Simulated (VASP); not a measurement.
# InAg (Pm-3m) in VASP: notebook

Runs on InAg. Level: PBEsol+D4. Tasks: single point, relaxation of cell and atoms.

Everything below comes from runs of VASP 6.6.1. Logs are shortened: lines on timing, memory, paths and dates and some standing lists are left out, and cuts for length are marked.

**1. Starting point**

Symmetry: Pm-3m, No. 221, cubic system. The conventional cell has a = 3.415 Å, b = 3.415 Å, c = 3.415 Å, α = 90.00°, β = 90.00°, γ = 90.00°. In (site symmetry m-3m) has 8 Ag at 2.96 Å as nearest neighbours. Ag (site symmetry m-3m) has 8 In at 2.96 Å as nearest neighbours.

The cell comes from a database or a generator and needn't be the stable form of this composition.

**2. Single point, PBEsol+D4**

Input file INCAR:

```
PREC = Accurate
ENCUT = 520
EDIFF = 1E-6
ISMEAR = -1
SIGMA = 0.1
LREAL = False
LASPH = True
NELM = 60
ALGO = Normal
ISIF = 2
LWAVE = False
LCHARG = False
GGA = PS
IVDW = 13
NBANDS = 19
```

Input file KPOINTS:

```
Automatic mesh
0
Gamma
  7 7 7
```

Input file POSCAR:

```
InAg
1.0
    3.4153105974      0.0000000000      0.0000000000
    0.0000000000      3.4153105974      0.0000000000
    0.0000000000      0.0000000000      3.4153105974
In Ag
1 1
Direct
    0.5000000000      0.5000000000      0.5000000000
    0.0000000000      0.0000000000      0.0000000000
```

Potentials or basis: VASP PAW PBE potentials, release 64 (In_d, Ag).

Started as:

```bash
$ cat potpaw_PBE.64/In_d/POTCAR potpaw_PBE.64/Ag/POTCAR > POTCAR
$ mpirun -np 1 vasp_std > vasp.out
```

OUTCAR:

```text
PREC = Accurate
   ENCUT = 520
   EDIFF = 1E-6
   ISMEAR = -1
   LREAL = False
   LASPH = True
   NELM = 60
   ISIF = 2
   GGA = PS
   IVDW = 13

 ion  position               nearest neighbor table
   1  0.500  0.500  0.500-   2 2.96   2 2.96   2 2.96   2 2.96   2 2.96   2 2.96   2 2.96   2 2.96

   2  0.000  0.000  0.000-   1 2.96   1 2.96   1 2.96   1 2.96   1 2.96   1 2.96   1 2.96   1 2.96

  LATTYP: Found a simple cubic cell.
 ALAT       =     3.4153105974

  Lattice vectors:

 A1 = (   3.4153105974,   0.0000000000,   0.0000000000)
 A2 = (   0.0000000000,   3.4153105974,   0.0000000000)
 A3 = (   0.0000000000,   0.0000000000,   3.4153105974)

Analysis of symmetry for initial positions (statically):
=====================================================================
 Subroutine PRICEL returns:
 Original cell was already a primitive cell.

 Routine SETGRP: Setting up the symmetry group for a
 simple cubic supercell.

 Subroutine GETGRP returns: Found 48 space group operations
 (whereof 48 operations were pure point group operations)
 out of a pool of 48 trial point group operations.

The static configuration has the point symmetry O_h .

Analysis of symmetry for dynamics (positions and initial velocities):
=====================================================================
 Subroutine PRICEL returns:
 Original cell was already a primitive cell.

 Routine SETGRP: Setting up the symmetry group for a
 simple cubic supercell.

 Subroutine GETGRP returns: Found 48 space group operations
 (whereof 48 operations were pure point group operations)
 out of a pool of 48 trial point group operations.

The dynamic configuration has the point symmetry O_h .

 Subroutine INISYM returns: Found 48 space group operations
 (whereof 48 operations are pure point group operations),
 and found     1 'primitive' translations

----------------------------------------------------------------------------------------

                                     Primitive cell

  volume of cell :      39.8374

  direct lattice vectors                    reciprocal lattice vectors
     3.415310597  0.000000000  0.000000000     0.292799138  0.000000000  0.000000000
     0.000000000  3.415310597  0.000000000     0.000000000  0.292799138  0.000000000
     0.000000000  0.000000000  3.415310597     0.000000000  0.000000000  0.292799138

  length of vectors
     3.415310597  3.415310597  3.415310597     0.292799138  0.292799138  0.292799138

  position of ions in fractional coordinates (direct lattice)
     0.500000000  0.500000000  0.500000000
     0.000000000  0.000000000  0.000000000

  ion indices of the primitive-cell ions
   primitive index   ion index
                 1           1
                 2           2

----------------------------------------------------------------------------------------

 KPOINTS: Automatic mesh

Automatic generation of k-mesh.
 Grid dimensions read from file:
 generate k-points for:    7    7    7

 Generating k-lattice:

  Cartesian coordinates                     Fractional coordinates (reciprocal lattice)
     0.041828448  0.000000000  0.000000000     0.142857143  0.000000000  0.000000000
     0.000000000  0.041828448  0.000000000     0.000000000  0.142857143  0.000000000
     0.000000000  0.000000000  0.041828448     0.000000000  0.000000000  0.142857143

  Length of vectors
     0.041828448  0.041828448  0.041828448

  Shift w.r.t. Gamma in fractional coordinates (k-lattice)
     0.000000000  0.000000000  0.000000000

 Subroutine IBZKPT returns following result:
 ===========================================

 Found     20 irreducible k-points:

 Following reciprocal coordinates:
            Coordinates               Weight
  0.000000  0.000000  0.000000      1.000000
  0.142857  0.000000  0.000000      6.000000
  0.285714  0.000000  0.000000      6.000000
  0.428571  0.000000  0.000000      6.000000
  0.142857  0.142857  0.000000     12.000000
  0.285714  0.142857  0.000000     24.000000
[... 12 lines left out ...]
  0.428571  0.428571  0.285714     24.000000
  0.428571  0.428571  0.428571      8.000000
   k-points           NKPTS =     20   k-points in BZ     NKDIM =     20   number of bands    NBANDS=     19
   number of dos      NEDOS =    301   number of ions     NIONS =      2
   total plane-waves  NPLWV =  21952
   dimension x,y,z NGX =    28 NGY =   28 NGZ =   28
   dimension x,y,z NGXF=    56 NGYF=   56 NGZF=   56
   ions per type =               1   1
   NGX,Y,Z   is equivalent  to a cutoff of  13.63, 13.63, 13.63 a.u.
   NGXF,Y,Z  is equivalent  to a cutoff of  27.26, 27.26, 27.26 a.u.
 SYSTEM =  unknown system
   PREC   = accura    normal or accurate (medium, high low for compatibility)
   ISTART =      0    job   : 0-new  1-cont  2-samecut
   ICHARG =      2    charge: 1-file 2-atom 10-const
   ISPIN  =      1    spin polarized calculation?
   LNONCOLLINEAR =      F non collinear calculations
   LSORBIT =      F    spin-orbit coupling
   LASPH  =      T    aspherical Exc in radial PAW
   ENCUT  =  520.0 eV  38.22 Ry    6.18 a.u.   6.35  6.35  6.35*2*pi/ulx,y,z
   NELM   =     60;   NELMIN=  2; NELMDL= -5     # of ELM steps
   EDIFF  = 0.1E-05   stopping-criterion for ELM
   LREAL  =      F    real-space projection
   EDIFFG = 0.1E-04   stopping-criterion for IOM
   NSW    =      0    number of steps for IOM
   IBRION =     -1    ionic relax: 0-MD 1-quasi-New 2-CG
   NFREE  =      0    steps in history (QN), initial steepest desc. (CG)
   ISIF   =      2    stress and relaxation
   ISYM   =      2    0-nonsym 1-usesym 2-fastsym
   POTIM  = 0.5000    time-step for ionic-motion
   TEBEG  =    0.0;   TEEND  =   0.0 temperature during run
   PSTRESS=    0.0 pullay stress
   NELECT =      24.0000    total number of electrons
   NUPDOWN=      -1.0000    fix difference up-down
   EMIN   =  10.00;   EMAX   =-10.00  energy-range for DOS
   EFERMI =   0.00;   METHOD = LEGACY
   ISMEAR =    -1;   SIGMA  =   0.10  broadening in eV -4-tet -1-fermi 0-gaus
   EFERMI_NEDOS =   21; number of points for ismear=-14 and -15
   IALGO  =     38    algorithm
   IMIX   =      4    mixing-type and parameters
     AMIX     =   0.40;   BMIX     =  1.00
     AMIX_MAG =   1.60;   BMIX_MAG =  1.00
  volume/ion in A,a.u.               =      19.92       134.42
  Fermi-wavevector in a.u.,A,eV,Ry     =   1.382659  2.612846 26.010877  1.911746
  Thomas-Fermi vector in A             =   2.507330
   LORBIT       =      0    0 simple, 1 ext, 2 COOP (PROOUT), +10 PAW based schemes
   GGA     = PS    functional components
   LHFCALC =     F    Hartree Fock is set to
   AEXX    =    0.0000 exact exchange contribution
   IVDW    =    13    specifies the selected vdW correction
   LEPSILON=     F    determine dielectric tensor
   LRPA    =     F    only Hartree local field effects (RPA)
 non-spin polarized calculation
  energy-cutoff  :      520.00
  volume of cell :       39.84
 maximum number of plane-waves:      1084
 NGX is ok and might be reduce to    28
   NGX = 13   NGY = 13   NGZ = 13

 number of electron      23.9999996 magnetization

 Free energy of the ion-electron system (eV)
  ---------------------------------------------------
  ext. energy  EPLUGINS =         0.00000000
  ---------------------------------------------------
  free energy    TOTEN  =        -6.24442596 eV

  energy without entropy =       -6.21610092  energy(sigma->0) =       -6.23026344

 E-fermi :   8.8538     XC(G=0): -11.6671

 val. band max:        8.8112756365   @ k =   0.2857   0.2857   0.1429
 cond. band min:       9.0799926403   @ k =   0.2857   0.2857   0.0000
 fundamental gap:      0.2687170039
 Fermi energy:         8.8538124404

 k-point     1 :       0.0000    0.0000    0.0000
  band No.  band energies     occupation
      1      -5.8580      2.00000
      2      -5.8580      2.00000
      3      -5.5721      2.00000
      4      -5.5721      2.00000
      5      -5.5721      2.00000
      6      -0.8657      2.00000
[... 11 lines left out ...]
     18      24.0661      0.00000
     19      24.0661      0.00000

 k-point     2 :       0.1429    0.0000    0.0000
  band No.  band energies     occupation
      1      -5.8507      2.00000
      2      -5.8097      2.00000
      3      -5.5873      2.00000
      4      -5.5873      2.00000
      5      -5.5678      2.00000
      6      -0.5758      2.00000
[... 11 lines left out ...]
     18      23.0172      0.00000
     19      23.5400      0.00000

 k-point     3 :       0.2857    0.0000    0.0000
  band No.  band energies     occupation
      1      -5.8344      2.00000
      2      -5.7016      2.00000
      3      -5.6214      2.00000
      4      -5.6214      2.00000
      5      -5.5580      2.00000
      6       0.2807      2.00000
[... 11 lines left out ...]
     18      21.0932      0.00000
     19      21.3076      0.00000

 k-point     4 :       0.4286    0.0000    0.0000
  band No.  band energies     occupation
      1      -5.8212      2.00000
      2      -5.6484      2.00000
      3      -5.6484      2.00000
      4      -5.6156      2.00000
      5      -5.5502      2.00000
      6       1.6159      2.00000
[... 11 lines left out ...]
     18      18.5138      0.00000
     19      19.0720      0.00000

 k-point     5 :       0.1429    0.1429    0.0000
  band No.  band energies     occupation
      1      -5.8246      2.00000
      2      -5.7807      2.00000
      3      -5.6065      2.00000
      4      -5.5904      2.00000
      5      -5.5786      2.00000
      6      -0.2911      2.00000
[... 11 lines left out ...]
     18      20.7547      0.00000
     19      23.0097      0.00000

 k-point     6 :       0.2857    0.1429    0.0000
  band No.  band energies     occupation
      1      -5.8033      2.00000
      2      -5.6784      2.00000
      3      -5.6490      2.00000
      4      -5.6230      2.00000
      5      -5.5770      2.00000
      6       0.5394      2.00000
[... 11 lines left out ...]
     18      21.2158      0.00000
     19      21.3518      0.00000

 k-point     7 :       0.4286    0.1429    0.0000
  band No.  band energies     occupation
      1      -5.7906      2.00000
      2      -5.6826      2.00000
      3      -5.6516      2.00000
      4      -5.5922      2.00000
      5      -5.5731      2.00000
      6       1.7625      2.00000
[... 11 lines left out ...]
     18      19.6505      0.00000
     19      20.8201      0.00000

 k-point     8 :       0.2857    0.2857    0.0000
  band No.  band energies     occupation
      1      -5.7618      2.00000
      2      -5.7094      2.00000
      3      -5.6320      2.00000
      4      -5.6141      2.00000
      5      -5.5980      2.00000
      6       1.2386      2.00000
[... 168 lines left out ...]
 k-point    16 :       0.4286    0.4286    0.1429
  band No.  band energies     occupation
      1      -5.8055      2.00000
      2      -5.6857      2.00000
      3      -5.6837      2.00000
      4      -5.6664      2.00000
      5      -5.4405      2.00000
      6       2.1931      2.00000
[... 11 lines left out ...]
     18      19.3475      0.00000
     19      24.0042      0.00000

 k-point    17 :       0.2857    0.2857    0.2857
  band No.  band energies     occupation
      1      -5.7120      2.00000
      2      -5.6927      2.00000
      3      -5.6927      2.00000
      4      -5.5892      2.00000
      5      -5.5892      2.00000
      6       1.8762      2.00000
[... 11 lines left out ...]
     18      21.0924      0.00000
     19      24.3710      0.00000

 k-point    18 :       0.4286    0.2857    0.2857
  band No.  band energies     occupation
      1      -5.7547      2.00000
      2      -5.7254      2.00000
      3      -5.6930      2.00000
      4      -5.5848      2.00000
      5      -5.4939      2.00000
      6       2.3285      2.00000
[... 11 lines left out ...]
     18      19.1791      0.00000
     19      25.2709      0.00000

 k-point    19 :       0.4286    0.4286    0.2857
  band No.  band energies     occupation
      1      -5.7854      2.00000
      2      -5.7305      2.00000
      3      -5.7296      2.00000
      4      -5.5389      2.00000
      5      -5.4377      2.00000
      6       2.4986      2.00000
[... 11 lines left out ...]
     18      16.9711      0.00000
     19      26.9736      0.00000

 k-point    20 :       0.4286    0.4286    0.4286
  band No.  band energies     occupation
      1      -5.7728      2.00000
      2      -5.7644      2.00000
      3      -5.7644      2.00000
      4      -5.4355      2.00000
      5      -5.4355      2.00000
      6       2.7767      2.00000
[... 11 lines left out ...]
     18      14.6154      0.00000
     19      30.1366      0.00000

------------------------ aborting loop because EDIFF is reached ----------------------------------------

  DFT-D4 for vdW energy calculation

  Edisp (eV):   -0.56143

  FORCE on cell =-STRESS in cart. coord.  units (eV):
  Direction    XX          YY          ZZ          XY          YZ          ZX
  --------------------------------------------------------------------------------------
  -------------------------------------------------------------------------------------
  Total      -0.49978    -0.49978    -0.49978     0.00000     0.00000     0.00000
  in kB     -20.09996   -20.09996   -20.09996     0.00000     0.00000     0.00000
  external pressure =      -20.10 kB  Pullay stress =        0.00 kB

 VOLUME and BASIS-vectors are now :
 -----------------------------------------------------------------------------
  energy-cutoff  :      520.00
  volume of cell :       39.84
      direct lattice vectors                 reciprocal lattice vectors
     3.415310597  0.000000000  0.000000000     0.292799138  0.000000000  0.000000000
     0.000000000  3.415310597  0.000000000     0.000000000  0.292799138  0.000000000
     0.000000000  0.000000000  3.415310597     0.000000000  0.000000000  0.292799138

 POSITION                                       TOTAL-FORCE (eV/Angst)
 -----------------------------------------------------------------------------------
      1.70766      1.70766      1.70766         0.000000      0.000000      0.000000
      0.00000      0.00000      0.00000         0.000000      0.000000      0.000000
 -----------------------------------------------------------------------------------
    total drift:                                0.000000      0.000000      0.000000

  FREE ENERGIE OF THE ION-ELECTRON SYSTEM (eV)
  ---------------------------------------------------
  free  energy   TOTEN  =        -6.8058561807 eV

  energy  without entropy=       -6.7775311376  energy(sigma->0) =       -6.79169366
```

It took 28 s on 1 thread of AMD EPYC 7R13, shared host; peak memory 0.13 GiB.

What came out:

```
Free energy                : -6.8059 eV
Pressure                   : -2.0 GPa
Band gap on the k mesh     : none (metal or under the smearing width)
Dispersion energy per atom : -0.281 eV
```

Caveat: the PAW data sets were made with another functional, which shifts forces and pressure a little; pairwise dispersion overbinds metals, which lowers pressure and volume.

**3. Single point, PBEsol+D4**

This run uses another cell than the first one, of 19.40 Å³/atom, 0.974 times its volume.

Input file INCAR:

```
ALGO = Normal
EDIFF = 1E-6
ENCUT = 520
GGA = PS
ISIF = 2
ISMEAR = -1
IVDW = 13
LASPH = T
LCHARG = F
LREAL = F
LWAVE = F
NBANDS = 19
NELM = 80
PREC = Accurate
SIGMA = 0.1
```

Input file KPOINTS:

```
k-points
0
Gamma
  7 7 7
```

Input file POSCAR:

```
InAg
1.0
    3.3852225331      0.0000000000      0.0000000000
    0.0000000000      3.3852225331      0.0000000000
    0.0000000000      0.0000000000      3.3852225331
In Ag
1 1
Direct
    0.5000000000      0.5000000000      0.5000000000
    0.0000000000      0.0000000000      0.0000000000
```

Potentials or basis: VASP PAW PBE potentials, release 64 (In_d, Ag).

Started as:

```bash
$ cat potpaw_PBE.64/In_d/POTCAR potpaw_PBE.64/Ag/POTCAR > POTCAR
$ mpirun -np 1 vasp_std > vasp.out
```

Run time: 28 s. Hardware: 1 thread of AMD EPYC 7R13, shared host; peak memory 0.13 GiB.

The run converged. Its results:

```
Free energy                : -6.8123 eV
Pressure                   : 0.0 GPa
Band gap on the k mesh     : none (metal or under the smearing width)
Dispersion energy per atom : -0.288 eV
```

Levels at points of the mesh, in eV from the Fermi level:
```tsv
k point	band 9	band 10	band 11	band 12	band 13	band 14	band 15	band 16
(0.00, 0.00, 0.00)	-4.68	-4.68	-4.68	3.32	3.32	3.32	6.95	8.79
```

Caveat: the PAW data sets were made with another functional, which shifts forces and pressure a little; pairwise dispersion overbinds metals, which lowers pressure and volume.

(Continued in part 2 of 2.)
